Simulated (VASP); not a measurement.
# SiAu3 (Fm-3m) in VASP: reference runs

Aim: a first look at SiAu3 with PBE, on the cell as given and on a disturbed one.

Program: VASP 6.6.1. These are calculated values, not measurements. Logs are shortened: lines on timing, memory, paths and dates and some standing lists are left out, and cuts for length are marked.

**1. The crystal as given**

Symmetry: Fm-3m, No. 225, cubic system. Conventional cell: a = 6.571 Å, b = 6.571 Å, c = 6.571 Å, α = 90.00°, β = 90.00°, γ = 90.00°. Au (site symmetry m-3m) has 8 Au at 2.85 Å as nearest neighbours. Around Au (site symmetry -43m) lie 4 Si at 2.85 Å and 4 Au at 2.85 Å. Si (site symmetry m-3m) has 8 Au at 2.85 Å as nearest neighbours.

The cell comes from a database or a generator and needn't be the stable form of this composition.

**2. Single point, PBE**

File INCAR:

```
SYSTEM = SiAu3
PREC     = Accurate       ! precision mode
ENCUT    = 520            ! plane-wave cutoff, eV
EDIFF    = 1E-7           ! SCF threshold, eV
ISMEAR   = -1             ! smearing method
SIGMA    = 0.05           ! smearing width, eV
LREAL    = .FALSE.        ! projectors in reciprocal space
LASPH    = .TRUE.         ! aspherical terms in the spheres
NELM     = 80             ! most SCF steps
ALGO     = Normal         ! electronic algorithm
ISIF     = 2              ! what is computed and relaxed
LWAVE    = .FALSE.        ! write WAVECAR
LCHARG   = .TRUE.         ! write CHGCAR
GGA      = PE             ! functional
LELF     = .TRUE.         ! ELF
LVHAR    = .TRUE.       
NBANDS   = 26             ! bands
```

File KPOINTS:

```
regular mesh
0
G
  7 7 7
  0 0 0
```

File POSCAR:

```
SiAu3
1.0
    0.0000000000      3.2857340000      3.2857340000
    3.2857340000      0.0000000000      3.2857340000
    3.2857340000      3.2857340000      0.0000000000
Au Si
3 1
Direct
    0.5000000000      0.5000000000      0.5000000000
    0.7500000000      0.7500000000      0.7500000000
    0.2500000000      0.2500000000      0.2500000000
    0.0000000000      0.0000000000      0.0000000000
```

Potentials or basis: VASP PAW PBE potentials, release 64 (Au, Si).

On the command line:

```bash
$ cat potpaw_PBE.64/Au/POTCAR potpaw_PBE.64/Si/POTCAR > POTCAR
$ mpirun -np 1 vasp_std > vasp.out
```

OUTCAR:

```text
SYSTEM = SiAu3
   PREC = Accurate
   ENCUT = 520
   EDIFF = 1E-7
   ISMEAR = -1
   LREAL = .FALSE.
   LASPH = .TRUE.
   NELM = 80
   ISIF = 2
   GGA = PE

 ion  position               nearest neighbor table
   1  0.500  0.500  0.500-   2 2.85   3 2.85   3 2.85   3 2.85   3 2.85   2 2.85   2 2.85   2 2.85
                             4 3.29   4 3.29   4 3.29   4 3.29   4 3.29   4 3.29
   2  0.750  0.750  0.750-   1 2.85   4 2.85   1 2.85   1 2.85   1 2.85   4 2.85   4 2.85   4 2.85
                             3 3.29   3 3.29   3 3.29   3 3.29   3 3.29   3 3.29
   3  0.250  0.250  0.250-   1 2.85   4 2.85   4 2.85   4 2.85   4 2.85   1 2.85   1 2.85   1 2.85
                             2 3.29   2 3.29   2 3.29   2 3.29   2 3.29   2 3.29
   4  0.000  0.000  0.000-   2 2.85   3 2.85   2 2.85   2 2.85   2 2.85   3 2.85   3 2.85   3 2.85
                             1 3.29   1 3.29   1 3.29   1 3.29   1 3.29   1 3.29

  LATTYP: Found a face centered cubic cell.
 ALAT       =     6.5714680000

  Lattice vectors:

 A1 = (   0.0000000000,   3.2857340000,   3.2857340000)
 A2 = (   3.2857340000,   0.0000000000,   3.2857340000)
 A3 = (   3.2857340000,   3.2857340000,   0.0000000000)

Analysis of symmetry for initial positions (statically):
=====================================================================
 Subroutine PRICEL returns:
 Original cell was already a primitive cell.

 Routine SETGRP: Setting up the symmetry group for a
 face centered cubic supercell.

 Subroutine GETGRP returns: Found 48 space group operations
 (whereof 48 operations were pure point group operations)
 out of a pool of 48 trial point group operations.

The static configuration has the point symmetry O_h .

Analysis of symmetry for dynamics (positions and initial velocities):
=====================================================================
 Subroutine PRICEL returns:
 Original cell was already a primitive cell.

 Routine SETGRP: Setting up the symmetry group for a
 face centered cubic supercell.

 Subroutine GETGRP returns: Found 48 space group operations
 (whereof 48 operations were pure point group operations)
 out of a pool of 48 trial point group operations.

The dynamic configuration has the point symmetry O_h .

 Subroutine INISYM returns: Found 48 space group operations
 (whereof 48 operations are pure point group operations),
 and found     1 'primitive' translations

[... 92 lines left out ...]
   NELM   =     80;   NELMIN=  2; NELMDL= -5     # of ELM steps
   EDIFF  = 0.1E-06   stopping-criterion for ELM
   LREAL  =      F    real-space projection
   EDIFFG = 0.1E-05   stopping-criterion for IOM
   NSW    =      0    number of steps for IOM
   IBRION =     -1    ionic relax: 0-MD 1-quasi-New 2-CG
   NFREE  =      0    steps in history (QN), initial steepest desc. (CG)
   ISIF   =      2    stress and relaxation
   ISYM   =      2    0-nonsym 1-usesym 2-fastsym
   POTIM  = 0.5000    time-step for ionic-motion
   TEBEG  =    0.0;   TEEND  =   0.0 temperature during run
   PSTRESS=    0.0 pullay stress
   NELECT =      37.0000    total number of electrons
   NUPDOWN=      -1.0000    fix difference up-down
   EMIN   =  10.00;   EMAX   =-10.00  energy-range for DOS
   EFERMI =   0.00;   METHOD = LEGACY
   ISMEAR =    -1;   SIGMA  =   0.05  broadening in eV -4-tet -1-fermi 0-gaus
   EFERMI_NEDOS =   21; number of points for ismear=-14 and -15
   IALGO  =     38    algorithm
   IMIX   =      4    mixing-type and parameters
     AMIX     =   0.40;   BMIX     =  1.00
     AMIX_MAG =   1.60;   BMIX_MAG =  1.00
  volume/ion in A,a.u.               =      17.74       119.69
  Fermi-wavevector in a.u.,A,eV,Ry     =   1.317750  2.490186 23.626039  1.736465
  Thomas-Fermi vector in A             =   2.447769
   LORBIT       =      0    0 simple, 1 ext, 2 COOP (PROOUT), +10 PAW based schemes
   GGA     = PE    functional components
   LHFCALC =     F    Hartree Fock is set to
   AEXX    =    0.0000 exact exchange contribution
   IVDW    =     0    specifies the selected vdW correction
   LEPSILON=     F    determine dielectric tensor
   LRPA    =     F    only Hartree local field effects (RPA)
 non-spin polarized calculation
  energy-cutoff  :      520.00
  volume of cell :       70.95
 maximum number of plane-waves:      1923
   NGX = 17   NGY = 17   NGZ = 17

 number of electron      36.9999999 magnetization

 Free energy of the ion-electron system (eV)
  ---------------------------------------------------
  ext. energy  EPLUGINS =         0.00000000
  ---------------------------------------------------
  free energy    TOTEN  =       -14.48807140 eV

  energy without entropy =      -14.48474260  energy(sigma->0) =      -14.48640700

 E-fermi :   8.9187     XC(G=0): -11.9607

 val. band max:        8.9148382027   @ k =  -0.2857   0.2857   0.0000
 cond. band min:       9.0831967564   @ k =  -0.1429   0.1429   0.0000
 fundamental gap:      0.1683585537
 Fermi energy:         8.9187226423

 k-point     1 :       0.0000    0.0000    0.0000
  band No.  band energies     occupation
      1      -2.0498      2.00000
      2       2.6068      2.00000
      3       2.6068      2.00000
      4       2.8188      2.00000
      5       2.8188      2.00000
      6       2.8188      2.00000
[... 569 lines left out ...]
     25      16.6506      0.00000
     26      18.1417      0.00000

------------------------ aborting loop because EDIFF is reached ----------------------------------------

  FORCE on cell =-STRESS in cart. coord.  units (eV):
  Direction    XX          YY          ZZ          XY          YZ          ZX
  --------------------------------------------------------------------------------------
  -------------------------------------------------------------------------------------
  Total       -0.5644229     -0.5644229     -0.5644229      0.0000000      0.0000000     -0.0000000
  in kB      -12.7464144    -12.7464144    -12.7464144      0.0000000      0.0000000     -0.0000000
  external PRESSURE =     -12.7464144 kB  Pullay stress =       0.0000000 kB

 VOLUME and BASIS-vectors are now :
 -----------------------------------------------------------------------------
  energy-cutoff  :      520.00
  volume of cell :       70.95
      direct lattice vectors                 reciprocal lattice vectors
     0.000000000  3.285734000  3.285734000    -0.152173000  0.152173000  0.152173000
     3.285734000  0.000000000  3.285734000     0.152173000 -0.152173000  0.152173000
     3.285734000  3.285734000  0.000000000     0.152173000  0.152173000 -0.152173000

 POSITION                                       TOTAL-FORCE (eV/Angst)
 -----------------------------------------------------------------------------------
      3.28573      3.28573      3.28573        -0.000000     -0.000000     -0.000000
      4.92860      4.92860      4.92860         0.000000      0.000000      0.000000
      1.64287      1.64287      1.64287         0.000000     -0.000000     -0.000000
      0.00000      0.00000      0.00000        -0.000000     -0.000000     -0.000000
 -----------------------------------------------------------------------------------
    total drift:                                0.000000      0.000000      0.000000

  FREE ENERGIE OF THE ION-ELECTRON SYSTEM (eV)
  ---------------------------------------------------
  free  energy   TOTEN  =       -14.4880713985 eV

  energy  without entropy=      -14.4847426049  energy(sigma->0) =      -14.48640700
```

OSZICAR:

```text
N       E                     dE             d eps       ncg     rms          rms(c)
DAV:   1     0.207531064342E+03    0.20753E+03   -0.17914E+04  1040   0.130E+03
DAV:   2    -0.993752804553E+01   -0.21747E+03   -0.20680E+03  1126   0.282E+02
DAV:   3    -0.157442727770E+02   -0.58067E+01   -0.57323E+01  1212   0.438E+01
DAV:   4    -0.157883299568E+02   -0.44057E-01   -0.43997E-01  1154   0.406E+00
DAV:   5    -0.157886674015E+02   -0.33744E-03   -0.33741E-03  1160   0.389E-01    0.137E+01
DAV:   6    -0.145440750883E+02    0.12446E+01   -0.40431E+00  1100   0.155E+01    0.978E+00
DAV:   7    -0.145060329522E+02    0.38042E-01   -0.10812E-01  1090   0.202E+00    0.538E+00
DAV:   8    -0.144889686199E+02    0.17064E-01   -0.33495E-02  1062   0.876E-01    0.334E-01
DAV:   9    -0.144881992424E+02    0.76938E-03   -0.17972E-03  1102   0.267E-01    0.171E-01
DAV:  10    -0.144880666694E+02    0.13257E-03   -0.76243E-04  1096   0.138E-01    0.415E-02
DAV:  11    -0.144880690829E+02   -0.24135E-05   -0.22722E-05  1106   0.380E-02    0.182E-02
DAV:  12    -0.144880712799E+02   -0.21969E-05   -0.10049E-06  1164   0.875E-03    0.335E-03
DAV:  13    -0.144880714139E+02   -0.13406E-06   -0.23618E-07   796   0.295E-03    0.672E-04
DAV:  14    -0.144880713985E+02    0.15375E-07   -0.15880E-08   578   0.790E-04
   1 F= -.14488071E+02 E0= -.14486407E+02  d E =-.332879E-02
```

stdout:

```text
POSCAR found type information on POSCAR AuSi
 POSCAR found :  2 types and       4 ions
 scaLAPACK will be used
 LDA part: xc-table for (Slater+PW92), standard interpolation
 POSCAR, INCAR and KPOINTS ok, starting setup
 FFT: planning ... GRIDC
 FFT: planning ... GRID_SOFT
 FFT: planning ... GRID
 WAVECAR not read
 entering main loop
```

It took 34 s on 1 thread of Intel Xeon Platinum 8375C at 2.90GHz (Ice Lake), shared host; peak memory 0.21 GiB.

Results:

```
Free energy            : -14.4881 eV
Pressure               : -1.3 GPa
Band gap on the k mesh : none (metal or under the smearing width)
```

**3. Single point, PBE (atoms moved at random, drawn with an rms of 0.05 Å)**

File INCAR:

```
ALGO = Normal ; EDIFF = 1E-7
ENCUT = 520 ; GGA = PE
ISIF = 2 ; ISMEAR = -1
LASPH = T ; LCHARG = F
LREAL = F ; LWAVE = F
NBANDS = 26 ; NELM = 80
PREC = Accurate ; SIGMA = 0.05
```

File KPOINTS:

```
k-points
0
Gamma
  7 7 7
```

File POSCAR:

```
SiAu3
1.0
    0.0000000000      3.2857340000      3.2857340000
    3.2857340000      0.0000000000      3.2857340000
    3.2857340000      3.2857340000      0.0000000000
Au Si
3 1
Direct
    0.5166880000      0.4895830000      0.4959030000
    0.7426980000      0.7636060000      0.7530580000
    0.2601900000      0.2449690000      0.2414040000
    0.0028650000      0.0177680000     -0.0143620000
```

Potentials or basis: VASP PAW PBE potentials, release 64 (Au, Si).

On the command line:

```bash
$ cat potpaw_PBE.64/Au/POTCAR potpaw_PBE.64/Si/POTCAR > POTCAR
$ mpirun -np 1 vasp_std > vasp.out
```

Run time: 4 min. Hardware: 1 thread of Intel Xeon Platinum 8375C at 2.90GHz (Ice Lake), shared host; peak memory 0.39 GiB.

It converged, with:

| Item | Value |
| --- | --- |
| Free energy | -14.4613 eV |
| Pressure | -0.9 GPa |
| Largest force | 0.464 eV/Å |
| Band gap on the k mesh | none (metal or under the smearing width) |

Forces on the atoms (eV/Å):
```
Au   0.304 -0.267  0.060
Au  -0.413  0.196 -0.082
Au   0.101  0.090  0.012
Si   0.007 -0.018  0.009
```

Stress tensor (GPa, compression positive):
```
-0.89 -0.21  0.25
-0.21 -0.90 -1.22
 0.25 -1.22 -0.83
```

Levels at points of the mesh, in eV from the Fermi level:
```csv
k point,band 16,band 17,band 18,band 19,band 20,band 21,band 22,band 23
"(0.00, 0.00, 0.00)",-3.14,-1.95,1.71,1.73,1.74,2.37,3.92,4.00
```

The run has no spin-orbit coupling, so splittings on Au are missing.
